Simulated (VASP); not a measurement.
# A single sheet of CdI2: relaxation and electronic structure, part 3 of 3

Aim: model a single sheet of CdI2 by a slab and find how far its highest filled level lies below the vacuum.

VASP 6.6.1; PBEsol; plane waves and PAW (I, Cd).

So far. Step 2 (Surface relaxation): The run ended after 4 ionic steps, 0.008 eV below its first step, once the forces on the free atoms met EDIFFG = -0.03. Step 3 (Vacuum level and density of states): The vacuum level lies 6.40 eV above the highest filled level at the upper face; both faces agree, as the slab has next to no dipole.

## (5) Slab, other settings: ENCUT = 450

This step: PBEsol; plane waves and PAW (I, Cd) (VASP 6.6.1).

The run is repeated with some settings moved, to see what they change.

File INCAR:

```
SYSTEM = CdI2
PREC = Normal
ENCUT = 450
EDIFF = 1E-06
NELM = 120
ISMEAR = 0
SIGMA = 0.05
LREAL = .FALSE.
ALGO = Fast
GGA = PS
NBANDS = 19
LORBIT = 11
LWAVE = .FALSE.
LCHARG = .FALSE.
KPAR = 2
IDIPOL = 3
LDIPOL = .TRUE.
DIPOL = 0.5 0.5 0.5
LVHAR = .TRUE.
LVACPOTAV = .TRUE.
```

File POSCAR:

```
CdI2
1.0
    4.2887031760      0.0000000000      0.0000000000
   -2.1443515880      3.7141258990      0.0000000000
    0.0000000000      0.0000000000     18.4365180971
I Cd
2 1
Direct
    0.3333333330      0.6666666670      0.5910283390
    0.0000000000      0.0000000000      0.4090845645
    0.6666666670      0.3333333330      0.4999756266
```

File KPOINTS:

```
Automatic mesh
0
Gamma
9 9 1
0 0 0
```

Potentials, in the order of the species: I and Cd (PBE family, release 64).

Started as:

```console
$ mpirun -np 2 vasp_std
```

Output:

```text
[banner, memory and clock lines left out]
running    2 mpi-ranks, on    1 nodes
 distrk:  each k-point on    1 cores,    2 groups
 distr:  one band on    1 cores,    1 groups

 POSCAR found type information on POSCAR I Cd
 POSCAR found :  2 types and       3 ions
 [... a notice as in an earlier step ...]

 LDA part: xc-table for (Slater+PW92), standard interpolation
 POSCAR, INCAR and KPOINTS ok, starting setup
 FFT: planning ... GRIDC
 FFT: planning ... GRID_SOFT
 FFT: planning ... GRID
 WAVECAR not read
 entering main loop
       N       E                     dE             d eps       ncg     rms          rms(c)
DAV:   1     0.176684458334E+03    0.17668E+03   -0.85714E+03   456   0.903E+02
DAV:   2     0.831137186404E+01   -0.16837E+03   -0.16491E+03   618   0.209E+02
DAV:   3    -0.629161731630E+01   -0.14603E+02   -0.14552E+02   523   0.684E+01
DAV:   4    -0.668085587446E+01   -0.38924E+00   -0.38910E+00   679   0.106E+01
DAV:   5    -0.668421057368E+01   -0.33547E-02   -0.33546E-02   605   0.106E+00    0.608E+00
RMM:   6    -0.637016458353E+01    0.31405E+00   -0.60266E-01   485   0.466E+00    0.508E+00
RMM:   7    -0.634222242209E+01    0.27942E-01   -0.19708E-01   526   0.201E+00    0.173E+00
RMM:   8    -0.633920810340E+01    0.30143E-02   -0.13241E-02   558   0.948E-01    0.317E-01
RMM:   9    -0.633906947996E+01    0.13862E-03   -0.20765E-03   565   0.286E-01    0.111E-01
RMM:  10    -0.633916601973E+01   -0.96540E-04   -0.30116E-04   590   0.110E-01    0.276E-02
RMM:  11    -0.633922128973E+01   -0.55270E-04   -0.50907E-05   577   0.497E-02    0.150E-02
RMM:  12    -0.633928348813E+01   -0.62198E-04   -0.15141E-05   563   0.263E-02    0.947E-03
RMM:  13    -0.633932205906E+01   -0.38571E-04   -0.50601E-06   470   0.133E-02    0.265E-03
RMM:  14    -0.633935122381E+01   -0.29165E-04   -0.38436E-06   465   0.911E-03    0.304E-03
RMM:  15    -0.633937599877E+01   -0.24775E-04   -0.30523E-06   464   0.663E-03    0.107E-03
RMM:  16    -0.633937766354E+01   -0.16648E-05   -0.43817E-07   415   0.314E-03    0.604E-04
RMM:  17    -0.633938129801E+01   -0.36345E-05   -0.45827E-07   355   0.239E-03    0.261E-04
RMM:  18    -0.633938160706E+01   -0.30905E-06   -0.91360E-08   302   0.165E-03
 [... a notice as in an earlier step ...]

   1 F= -.63393816E+01 E0= -.63393816E+01  d E =-.217920E-10
```

Wall time 19 s (2 MPI ranks of AMD EPYC 7R43, shared host); peak memory 0.44 GiB; 37 s of CPU time.

Parts of OUTCAR (step 5):

```text
The static configuration has the point symmetry C_3v.

 Found     12 irreducible k-points:

   dimension x,y,z NGX =    24 NGY =   24 NGZ =   96
   dimension x,y,z NGXF=    48 NGYF=   48 NGZF=  192

   ENCUT  =  450.0 eV  33.07 Ry    5.75 a.u.   7.42  7.42 31.89*2*pi/ulx,y,z

   NELECT =      26.0000    total number of electrons

 E-fermi :  -3.1984

 k-point     1 :       0.0000    0.0000    0.0000
  band No.  band energies     occupation
    ...
      9      -4.1183      2.00000
     10      -3.7179      2.00000
     11      -3.7179      2.00000
     12      -3.4333      2.00000
     13      -3.4333      2.00000
     14      -0.5703      0.00000
     15       0.9633      0.00000
     16       2.6548      0.00000
     17       2.7259      0.00000
     18       2.7534      0.00000
    ...

 k-point     2 :       0.1111   -0.0000    0.0000
  band No.  band energies     occupation
    ...
      9      -4.2469      2.00000
     10      -4.0490      2.00000
     11      -3.9015      2.00000
     12      -3.7597      2.00000
     13      -3.4128      2.00000
     14      -0.2401      0.00000
     15       1.4190      0.00000
     16       2.2671      0.00000
     17       2.7933      0.00000
     18       2.9623      0.00000
    ...

  Total       -0.5483268     -0.5483268     -0.0452803     -0.0000000     -0.0000000      0.0000000
  in kB       -2.9914966     -2.9914966     -0.2470347     -0.0000000     -0.0000000      0.0000000
  external PRESSURE =      -2.0766759 kB  Pullay stress =       0.0000000 kB

  energy-cutoff  :      450.00
  volume of cell :      293.67
      direct lattice vectors                 reciprocal lattice vectors
     4.288703176  0.000000000  0.000000000     0.233170718  0.134621177  0.000000000
    -2.144351588  3.714125899  0.000000000     0.000000000  0.269242354  0.000000000
     0.000000000  0.000000000 18.436518097     0.000000000  0.000000000  0.054240177

 POSITION                                       TOTAL-FORCE (eV/Angst)
 -----------------------------------------------------------------------------------
     -0.00000      2.47608     10.89650         0.000000     -0.000000     -0.005161
      0.00000      0.00000      7.54209        -0.000000      0.000000     -0.003482
      2.14435      1.23804      9.21781        -0.000000      0.000000      0.008643
 -----------------------------------------------------------------------------------
    total drift:                                0.000000     -0.000000      0.000078

  FREE ENERGIE OF THE ION-ELECTRON SYSTEM (eV)
  ---------------------------------------------------
  free  energy   TOTEN  =        -6.3393816071 eV

  energy  without entropy=       -6.3393816070  energy(sigma->0) =       -6.33938161

 vacuum level on the upper side and lower side of the slab         2.993         2.987

 total charge
# of ion       s       p       d       tot
------------------------------------------
    1        1.512   2.759   0.013   4.284
    2        1.512   2.760   0.013   4.284
    3        0.387   0.244   9.571  10.202
--------------------------------------------------
tot          3.410   5.763   9.598  18.771

[... 6 parts as in an earlier step ...]

[... 5 further parts left out ...]
```

Numbers from this step:

```
electronic cycles              : 18
free energy (TOTEN)            : -6.339 eV
Fermi energy                   : -3.198 eV
vacuum levels                  : 2.993, 2.987 eV
gap on the k-mesh              : 2.549 eV
least direct gap on the k-mesh : 2.71 eV
```

Settings moved on purpose: ENCUT = 450.

Against the run that it repeats, NBANDS also differs.

The two runs compared:

```csv
quantity,this run,the run it repeats,difference
energy at zero smearing (eV),-6.3394,-6.3400,6.6e-4
free energy (TOTEN) (eV),-6.3394,-6.3400,6.6e-4
Fermi energy (eV),-3.1984,-3.1894,-0.00900
electronic cycles,18,17,1
```

The total energy moves by 0.2 meV an atom.

## (6) Summary of results

| Item | Value |
| --- | --- |
| ionisation potential of the clean slab | 6.40 eV |

**Reading.** The ionisation potential is 6.40 eV at both faces. The atom that ends on top (I) moved inwards by 0.04 Å, counted from the mean of all atoms. Semilocal band edges put the ionisation potential too low and the gap too small. Spin-orbit coupling is left out, which matters for the heavy elements here. The cell in the plane was kept as given and was not relaxed here. The slab has a gap, so the level below the vacuum is counted from the highest filled level.

[Lines on the potential files, build, host, timing and source positions are cut from VASP's logs without a mark.]

[Logs are printed without paths, hosts, clocks, repeated set-up lines and the standing remarks that a program may print on its own settings, such as how far it seeks lower states.]

[Hosts, paths, dates, database ids (printed as entryN), source tags and the programs' standing remarks are cut or masked in the printed files.]

[Runs that stopped without an error message from VASP are left out.]

[In band tables of VASP the shares of atoms and orbitals are scaled to a sum of 1 inside the atoms' spheres.]
